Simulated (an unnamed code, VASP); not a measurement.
# SnBi2Te4: VASP beside the unnamed code, part 2 of 3

One calculation is typed for both programs; each brings its own data sets and cutoff. How far apart do they land?

VASP 6.6.1 and the unnamed code.

So far: Starting point; the unnamed code: single point, PBEsol.

### Step 3. VASP: single point, PBEsol

Level of this step: PBEsol; plane waves and PAW (Te, Bi, Sn) (VASP).

The same cell, functional, mesh and smearing now go to VASP, with its own data sets and cutoff.

Lines of VASP's logs that name or quote its potential files are left out.

The input, INCAR:

```
SYSTEM = SnBi2Te4
PREC = Normal
ENCUT = 350
EDIFF = 1E-06
NELM = 120
ISMEAR = 0
SIGMA = 0.05
LREAL = .FALSE.
ALGO = Normal
GGA = PS
NBANDS = 26
LORBIT = 11
LWAVE = .FALSE.
LCHARG = .FALSE.
KPAR = 4
IDIPOL = 3
LDIPOL = .TRUE.
DIPOL = 0.5 0.5 0.5
LVHAR = .TRUE.
LVACPOTAV = .TRUE.
```

The input, POSCAR:

```
SnBi2Te4
1.0
    4.4390673410      0.0000000000      0.0000000000
   -2.2195336710      3.8443450870      0.0000000000
    0.0000000000      0.0000000000     35.2217464403
Te Bi Sn
4 2 1
Direct
    0.6666666670      0.3333333330      0.6593013915
    0.3333333330      0.6666666670      0.5527903638
    0.0000000000      0.0000000000      0.4472096362
    0.6666666670      0.3333333330      0.3406986085
    0.0000000000      0.0000000000      0.6112177282
    0.3333333330      0.6666666670      0.3887822718
    0.6666666670      0.3333333330      0.5000000000
```

The input, KPOINTS:

```
Automatic mesh
0
Gamma
9 9 1
0 0 0
```

The projector-augmented-wave data sets are Te, Bi and Sn (PBE family, release 64).

The run is started by

```sh
> mpirun -np 4 vasp_std
```

Numbers of over 12 decimals in the logs are rounded to 6 here.

Output:

```text
[banner, memory and clock lines left out]
running    4 mpi-ranks, on    1 nodes
 distrk:  each k-point on    1 cores,    4 groups
 distr:  one band on    1 cores,    1 groups

 POSCAR found type information on POSCAR TeBiSn
 POSCAR found :  3 types and       7 ions
|                                                                             |
|               ----> ADVICE to this user running VASP <----                  |
|                                                                             |
|     You enforced a specific xc type in the INCAR file but a different       |
|     [... a line on the potential file left out ...]
|     I HOPE YOU KNOW WHAT YOU ARE DOING!                                     |
|                                                                             |

 LDA part: xc-table for (Slater+PW92), standard interpolation
 POSCAR, INCAR and KPOINTS ok, starting setup
 FFT: planning ... GRIDC
 FFT: planning ... GRID_SOFT
 FFT: planning ... GRID
 WAVECAR not read
 entering main loop
       N       E                     dE             d eps       ncg     rms          rms(c)
DAV:   1     0.217354817525E+03    0.21735E+03   -0.93961E+03   624   0.756E+02
DAV:   2    -0.211783097562E+01   -0.21947E+03   -0.21531E+03   992   0.151E+02
DAV:   3    -0.276399659821E+02   -0.25522E+02   -0.25380E+02   764   0.582E+01
DAV:   4    -0.287754522862E+02   -0.11355E+01   -0.11334E+01   910   0.136E+01
DAV:   5    -0.288044729708E+02   -0.29021E-01   -0.29008E-01   968   0.268E+00    0.840E+00
DAV:   6    -0.284064958455E+02    0.39798E+00   -0.63309E-01   724   0.355E+00    0.570E+00
DAV:   7    -0.284090930980E+02   -0.25973E-02   -0.63928E-01   806   0.347E+00    0.137E+00
DAV:   8    -0.283929863089E+02    0.16107E-01   -0.22838E-01   836   0.233E+00    0.858E-01
DAV:   9    -0.283899888138E+02    0.29975E-02   -0.17415E-02   808   0.654E-01    0.705E-01
DAV:  10    -0.283889801994E+02    0.10086E-02   -0.81291E-03   720   0.342E-01    0.188E-01
DAV:  11    -0.283889497179E+02    0.30482E-04   -0.18079E-03   872   0.197E-01    0.854E-02
DAV:  12    -0.283889658820E+02   -0.16164E-04   -0.46600E-04   834   0.103E-01    0.920E-02
DAV:  13    -0.283889765800E+02   -0.10698E-04   -0.45534E-05   768   0.289E-02    0.426E-02
DAV:  14    -0.283889798580E+02   -0.32780E-05   -0.23859E-05   810   0.229E-02    0.433E-02
DAV:  15    -0.283889817476E+02   -0.18896E-05   -0.80775E-06   672   0.108E-02    0.166E-02
DAV:  16    -0.283889836920E+02   -0.19445E-05   -0.36125E-07   376   0.258E-03    0.116E-02
DAV:  17    -0.283889991686E+02   -0.15477E-04   -0.63105E-06   664   0.743E-03    0.992E-03
DAV:  18    -0.283890058461E+02   -0.66775E-05   -0.59131E-07   466   0.316E-03    0.839E-03
DAV:  19    -0.283890155375E+02   -0.96914E-05   -0.62858E-07   502   0.243E-03    0.683E-03
DAV:  20    -0.283890220381E+02   -0.65006E-05   -0.31553E-07   518   0.172E-03    0.290E-03
DAV:  21    -0.283890274266E+02   -0.53884E-05   -0.26827E-07   422   0.166E-03    0.261E-03
DAV:  22    -0.283890303123E+02   -0.28857E-05   -0.63052E-08   380   0.931E-04    0.109E-03
DAV:  23    -0.283890317454E+02   -0.14332E-05   -0.36159E-08   380   0.628E-04    0.518E-04
DAV:  24    -0.283890326233E+02   -0.87792E-06   -0.10814E-08   360   0.317E-04
|                                                                             |
|           W    W    AA    RRRRR   N    N  II  N    N   GGGG   !!!           |
|           W    W   A  A   R    R  NN   N  II  NN   N  G    G  !!!           |
|           W    W  A    A  R    R  N N  N  II  N N  N  G       !!!           |
|           W WW W  AAAAAA  RRRRR   N  N N  II  N  N N  G  GGG   !            |
|           WW  WW  A    A  R   R   N   NN  II  N   NN  G    G                |
|           W    W  A    A  R    R  N    N  II  N    N   GGGG   !!!           |
|                                                                             |
|     Did not find any points to average over, which means that no vacuum     |
|     field-free region was found. Please increase the size of  your cell     |
|     in the dimension of the dipole correction to obtain accurate            |
|     workfunction values.                                                    |
|                                                                             |

   1 F= -.28389033E+02 E0= -.28389033E+02  d E =-.200823E-13
```

From OUTCAR (step 3):

```text
ion  position               nearest neighbor table
   1  0.667  0.333  0.659-   5 3.07   5 3.07   5 3.07
   2  0.333  0.667  0.553-   7 3.17   7 3.17   7 3.17   5 3.29   5 3.29   5 3.29
   3  0.000  0.000  0.447-   7 3.17   7 3.17   7 3.17   6 3.29   6 3.29   6 3.29
   4  0.667  0.333  0.341-   6 3.07   6 3.07   6 3.07
   5  0.000  0.000  0.611-   1 3.07   1 3.07   1 3.07   2 3.29   2 3.29   2 3.29
   6  0.333  0.667  0.389-   4 3.07   4 3.07   4 3.07   3 3.29   3 3.29   3 3.29
   7  0.667  0.333  0.500-   2 3.17   3 3.17   2 3.17   3 3.17   3 3.17   2 3.17

  LATTYP: Found a hexagonal cell.
 ALAT       =     4.4390673410
 C/A-ratio  =     7.9344924811

 Subroutine GETGRP returns: Found 12 space group operations
 (whereof  6 operations were pure point group operations)

The static configuration has the point symmetry C_3v.
 The point group associated with its full space group is D_3d.

 Found     12 irreducible k-points:

   k-points           NKPTS =     12   k-points in BZ     NKDIM =     12   number of bands    NBANDS=     26

   dimension x,y,z NGX =    20 NGY =   20 NGZ =  162
   dimension x,y,z NGXF=    40 NGYF=   40 NGZF=  324

   ENCUT  =  350.0 eV  25.72 Ry    5.07 a.u.   6.77  6.77 53.73*2*pi/ulx,y,z

   NELECT =      38.0000    total number of electrons

 k-points in reciprocal lattice and weights: Automatic mesh
   0.00000000  0.00000000  0.00000000       0.012
   0.11111111 -0.00000000  0.00000000       0.074
   0.22222222 -0.00000000  0.00000000       0.074
   0.33333333 -0.00000000  0.00000000       0.074
   0.44444444 -0.00000000  0.00000000       0.074
   0.11111111  0.11111111  0.00000000       0.074
   0.22222222  0.11111111  0.00000000       0.148
   0.33333333  0.11111111  0.00000000       0.148
   0.44444444  0.11111111  0.00000000       0.074
   0.22222222  0.22222222  0.00000000       0.074
   0.33333333  0.22222222  0.00000000       0.148
   0.33333333  0.33333333  0.00000000       0.025

 dipolmoment           0.000000      0.000000      0.000004 electrons x Angstroem

 average (electrostatic) potential at core
       1 -94.8964       2 -94.8220       3 -94.8221       4 -94.8964       5 -68.1574
       6 -68.1574       7 -50.0098

 E-fermi :  -0.9152

 k-point     1 :       0.0000    0.0000    0.0000
  band No.  band energies     occupation
    ...
     15      -2.0983      2.00000
     16      -2.0870      2.00000
     17      -1.9226      2.00000
     18      -1.9226      2.00000
     19      -1.5846      2.00000
     20      -0.5092      0.00000
     21       0.0545      0.00000
     22       0.0545      0.00000
     23       0.3977      0.00000
     24       0.4665      0.00000
    ...

 k-point     2 :       0.1111   -0.0000    0.0000
  band No.  band energies     occupation
    ...
     15      -2.1790      2.00000
     16      -1.8705      2.00000
     17      -1.8368      2.00000
     18      -1.5930      2.00000
     19      -1.3288      2.00000
     20      -0.2315      0.00000
     21       0.1820      0.00000
     22       0.2262      0.00000
     23       0.4192      0.00000
     24       0.6570      0.00000
    ...

 k-point     3 :       0.2222   -0.0000    0.0000
  band No.  band energies     occupation
    ...
     15      -2.4328      2.00000
     16      -2.4090      2.00000
     17      -1.9030      2.00000
     18      -1.8511      2.00000
     19      -1.2793      2.00000
     20      -0.0061      0.00000
     21       0.4926      0.00000
     22       0.5650      0.00000
     23       0.9314      0.00000
     24       1.0573      0.00000
    ...

  Total       -2.4743248     -2.4743248     -1.9763227      0.0000000      0.0000000     -0.0000000
  in kB       -6.5954177     -6.5954177     -5.2679720      0.0000000      0.0000000     -0.0000000
  external PRESSURE =      -6.1529358 kB  Pullay stress =       0.0000000 kB

  energy-cutoff  :      350.00
  volume of cell :      601.07
      direct lattice vectors                 reciprocal lattice vectors
     4.439067341  0.000000000  0.000000000     0.225272546  0.130061165  0.000000000
    -2.219533671  3.844345087  0.000000000     0.000000000  0.260122330  0.000000000
     0.000000000  0.000000000 35.221746440     0.000000000  0.000000000  0.028391551

 POSITION                                       TOTAL-FORCE (eV/Angst)
 -----------------------------------------------------------------------------------
      2.21953      1.28145     23.22175        -0.000000      0.000000     -0.172759
     -0.00000      2.56290     19.47024        -0.000000     -0.000000      0.042997
      0.00000      0.00000     15.75150         0.000000      0.000000     -0.042997
      2.21953      1.28145     12.00000        -0.000000      0.000000      0.172759
      0.00000      0.00000     21.52816         0.000000     -0.000000     -0.022862
     -0.00000      2.56290     13.69359        -0.000000      0.000000      0.022862
      2.21953      1.28145     17.61087         0.000000     -0.000000      0.000000
 -----------------------------------------------------------------------------------
    total drift:                                0.000000     -0.000000      0.000106

  FREE ENERGIE OF THE ION-ELECTRON SYSTEM (eV)
  ---------------------------------------------------
  free  energy   TOTEN  =       -28.3890326233 eV

  energy  without entropy=      -28.3890326233  energy(sigma->0) =      -28.38903262

 vacuum level on the upper side and lower side of the slab         3.993         3.993

 total charge
# of ion       s       p       d       tot
------------------------------------------
    1        1.396   1.927   0.017   3.340
    2        1.382   1.962   0.023   3.367
    3        1.382   1.962   0.023   3.367
    4        1.396   1.927   0.017   3.340
    5        1.799   1.589   0.123   3.511
    6        1.799   1.589   0.123   3.511
    7        1.613   1.041   0.113   2.767
--------------------------------------------------
tot         10.768  11.996   0.440  23.204

[... 3 further parts left out ...]
```

The data sets Bi and Sn keep the semicore shell frozen, which is cheaper and a little less accurate.

### Step 4. Side by side

Known differences besides the PAW data sets themselves: the data sets hold 108 valence electrons in the unnamed code (default PAW (the set named soft_2) files) and 38 in VASP; the cutoff is 420 eV in the unnamed code and 350 eV in VASP (PREC = Normal); the unnamed code makes its cores anew for this functional, VASP keeps those of its PBE data sets; VASP leaves aspherical gradient terms in its spheres out (LASPH is not set), the unnamed code keeps them. Total energies have different zeros and are not compared.

The two programs side by side:

| quantity | unnamed code | VASP | difference |
| --- | --- | --- | --- |
| gap on the k mesh (eV) | 0.665 | 0.658 | +0.008 |

Forces (eV/Å; atoms numbered as in POSCAR):

| atom | unnamed code x, y, z | VASP x, y, z |
| --- | --- | --- |
| Te1 | 0.000, 0.000, -0.199 | 0.000, 0.000, -0.173 |
| Te2 | 0.000, 0.000, 0.042 | 0.000, 0.000, 0.043 |
| Te3 | 0.000, 0.000, -0.042 | 0.000, 0.000, -0.043 |
| Te4 | 0.000, 0.000, 0.199 | 0.000, 0.000, 0.173 |
| Bi5 | 0.000, 0.000, 0.006 | 0.000, 0.000, -0.023 |
| Bi6 | 0.000, 0.000, -0.006 | 0.000, 0.000, 0.023 |
| Sn7 | 0.000, 0.000, 0.000 | 0.000, 0.000, 0.000 |

The forces differ by 12 meV/Å r.m.s., which is 21.6 % of the r.m.s. force of 0.06 eV/Å (both taken over all components).

### Step 5. VASP: single point, LDA

A single point gives forces, pressure and levels at one fixed geometry, so differences don't come from the geometry; what else differs is listed under the comparison. The cell compared in this pair holds 447.48 Å³, against 601.07 Å³ for the pair before.

Changes to INCAR since step 3:

```diff
@@ -9,3 +9,3 @@
 ALGO = Normal
-GGA = PS
+GGA = CA
 NBANDS = 26
```

The input, POSCAR:

```
SnBi2Te4
1.0
    4.4390673410      0.0000000000      0.0000000000
   -2.2195336710      3.8443450870      0.0000000000
    0.0000000000      0.0000000000     26.2217464644
Te Bi Sn
4 2 1
Direct
    0.6666666670      0.3333333330      0.7139778610
    0.3333333330      0.6666666670      0.5709094190
    0.0000000000      0.0000000000      0.4290905810
    0.6666666670      0.3333333330      0.2860221390
    0.0000000000      0.0000000000      0.6493906070
    0.3333333330      0.6666666670      0.3506093930
    0.6666666670      0.3333333330      0.5000000000
```

KPOINTS is that of step 3.

The run is started by

```sh
> mpirun -np 4 vasp_std
```

Output:

```text
[banner, memory and clock lines left out]
running    4 mpi-ranks, on    1 nodes
[...]
[... a notice as in an earlier step ...]

 LDA part: xc-table for (Slater(with rela. corr.)+CA(PZ))
 , standard interpolation
 POSCAR, INCAR and KPOINTS ok, starting setup
[...]
entering main loop
       N       E                     dE             d eps       ncg     rms          rms(c)
DAV:   1     0.194668067385E+03    0.19467E+03   -0.10068E+04   624   0.788E+02
DAV:   2    -0.805099859451E+01   -0.20272E+03   -0.19887E+03   942   0.153E+02
DAV:   3    -0.295388126305E+02   -0.21488E+02   -0.21352E+02   748   0.547E+01
DAV:   4    -0.305398408784E+02   -0.10010E+01   -0.99922E+00   992   0.127E+01
[...]
DAV:  18    -0.300826754742E+02   -0.74151E-05   -0.70909E-07   506   0.223E-03    0.141E-03
DAV:  19    -0.300826798955E+02   -0.44213E-05   -0.21246E-07   444   0.138E-03    0.914E-04
DAV:  20    -0.300826807267E+02   -0.83113E-06   -0.34230E-08   362   0.792E-04
 [... a notice as in an earlier step ...]

   1 F= -.30082681E+02 E0= -.30082681E+02  d E =-.273706E-12
```

Parts of OUTCAR (step 5):

```text
  Total       -3.7176336     -3.7176336     -3.1110270      0.0000000     -0.0000000      0.0000000
  in kB      -13.3107171    -13.3107171    -11.1388061      0.0000000     -0.0000000      0.0000000
  external PRESSURE =     -12.5867468 kB  Pullay stress =       0.0000000 kB

 POSITION                                       TOTAL-FORCE (eV/Angst)
 -----------------------------------------------------------------------------------
      2.21953      1.28145     18.72175        -0.000000      0.000000     -0.282447
     -0.00000      2.56290     14.97024         0.000000     -0.000000      0.034465
      0.00000      0.00000     11.25150        -0.000000      0.000000     -0.034465
      2.21953      1.28145      7.50000         0.000000     -0.000000      0.282447
      0.00000      0.00000     17.02816         0.000000     -0.000000     -0.008191
     -0.00000      2.56290      9.19359        -0.000000      0.000000      0.008191
      2.21953      1.28145     13.11087        -0.000000     -0.000000      0.000000
 -----------------------------------------------------------------------------------
    total drift:                                0.000000     -0.000000      0.000059

  FREE ENERGIE OF THE ION-ELECTRON SYSTEM (eV)
  ---------------------------------------------------
  free  energy   TOTEN  =       -30.0826807267 eV

  energy  without entropy=      -30.0826807267  energy(sigma->0) =      -30.08268073

[... 1 part as in an earlier step ...]

[... 2 further parts left out ...]
[key lines of the parts left out:]
E-fermi :   0.2773
```

The PAW data sets were made with PBE, though LDA sets exist; this is a small mismatch.

### Step 6. The unnamed code: single point, LDA

The same cell, functional (in two slightly different forms), mesh and smearing now go to the unnamed code, which takes its cutoff from its data sets.

The input, input.yaml:

```yaml
crystal:
  lattice:
    - [4.439067341, 0.0, 0.0]
    - [-2.219533671, 3.844345087, 0.0]
    - [0.0, 0.0, 26.2217464644]
  atoms:
    - { symbol: Te, position: [0.666666667, 0.333333333, 0.713977861] }
    - { symbol: Te, position: [0.333333333, 0.666666667, 0.570909419] }
    - { symbol: Te, position: [0.0, 0.0, 0.429090581] }
    - { symbol: Te, position: [0.666666667, 0.333333333, 0.286022139] }
    - { symbol: Bi, position: [0.0, 0.0, 0.649390607] }
    - { symbol: Bi, position: [0.333333333, 0.666666667, 0.350609393] }
    - { symbol: Sn, position: [0.666666667, 0.333333333, 0.5] }
hamiltonian:
  xc: lda
  pseudopotentials: { kind: paw }
kpoints:
  mp_grid: { grid: [9, 9, 1] }
scf:
  occupations: { method: gaussian, width: 0.05 }
  n_extra_bands: 5
efield:
  axis: 3
  dipole_correction: true
  ramp_width: 0.04
output:
  forces: true
  eigenvalues: true
  write_density: true
  write_potential: true
  elf: true
  volumetric_format: npy
```

The run is started by

```sh
> dft run input.yaml --threads 4 --pin off --max-ram 9216MiB --backend cpu --events-out ev --progress --plain --runs-dir out
```

Output:

```text
[...]
Crystal: 7 atoms, lattice volume = 447.482 Å³
Basis set: ecut = 420 eV, 8793 PW (Γ)
Bands: 59, of which v1, the nominal top of the filled ones, is band 54 counted from 1 (53 counted from 0)
Symmetry: 6 space group operations
k-points: 12 of 81 (time reversal used)
[...]
k-point 0: bands = [... 50 lower, 1.0048, 1.1887, 1.1887, 1.4755, 2.5488, 3.1254, 3.1254, 3.4448, ... 1 higher]
  k-point 1: bands = [... 50 lower, 1.2074, 1.2701, 1.4940, 1.7374, 2.8274, 3.2374, 3.2938, 3.4791, ... 1 higher]
  k-point 2: bands = [... 50 lower, 0.6803, 1.1892, 1.2554, 1.7872, 3.0512, 3.5556, 3.6128, 3.9855, ... 1 higher]
  k-point 11: bands = [... 50 lower, 0.0258, 1.0088, 1.0088, 1.6742, 3.6382, 3.6382, 3.9416, 4.8684, ... 1 higher]
[key lines of the parts left out:]
SCF converged after 9 iterations
Free energy (F): -57361.241179 eV
Fermi energy:    2.227627 eV
Dipole field:    D = 0.000074 V/Å  (p = 0.000184 e·Å, saw-weighted, corrected)
Work function:   Φ+ = 5.0245 eV   Φ− = 5.0264 eV
```

Run time: 9.6 s. Hardware: 4 threads of Arm Neoverse V2, shared host; peak memory 1 GiB; 37 s of CPU time.

### Step 7. Side by side

What differs besides the data sets and the points named for the pairs above, as far as they apply: the two LDA forms differ slightly. Total energies have different zeros and are not compared.

The two programs side by side:

| quantity | unnamed code | VASP | difference |
| --- | --- | --- | --- |
| gap on the k mesh (eV) | 0.649 | 0.643 | +0.006 |

Forces (eV/Å; atoms numbered as in POSCAR):

| atom | unnamed code x, y, z | VASP x, y, z |
| --- | --- | --- |
| Te1 | 0.000, 0.000, -0.363 | 0.000, 0.000, -0.282 |
| Te2 | 0.000, 0.000, 0.039 | 0.000, 0.000, 0.034 |
| Te3 | 0.000, 0.000, -0.039 | 0.000, 0.000, -0.034 |
| Te4 | 0.000, 0.000, 0.363 | 0.000, 0.000, 0.282 |
| Bi5 | 0.000, 0.000, 0.043 | 0.000, 0.000, -0.008 |
| Bi6 | 0.000, 0.000, -0.042 | 0.000, 0.000, 0.008 |
| Sn7 | 0.000, 0.000, 0.000 | 0.000, 0.000, 0.000 |

The forces differ by 29 meV/Å r.m.s., which is 33.5 % of the r.m.s. force of 0.09 eV/Å (both taken over all components).

### Step 8. Looking for the cause

The difference is large enough to ask for its cause, so further runs change the set-up of one program at a time, as the table lists.

| run | r.m.s. force difference (meV/Å) |
| --- | --- |
| as above | 29 |
| cores kept as stored, as VASP does, whose cores stay as stored | 29 |
| unnamed code's larger PAW set (cutoff 770 eV) | 28 |
| norm-conserving potentials (cutoff 1120 eV) | 32 |

Wall times of the further runs, in the table's order: the unnamed code 9.3 s, the unnamed code 29 s and the unnamed code 37 s, on 4 threads of Arm Neoverse V2, shared host.

(Part 2 of 3 ends here.)

[Lines on the potential files, build, host, timing and source positions are cut from VASP's logs without a mark.]

[Logs are printed without paths, hosts, clocks, repeated set-up lines and the standing remarks that a program may print on its own settings, such as how far it seeks lower states.]

[Hosts, paths, dates, database ids (printed as entryN), source tags and the programs' standing remarks are cut or masked in the printed files.]
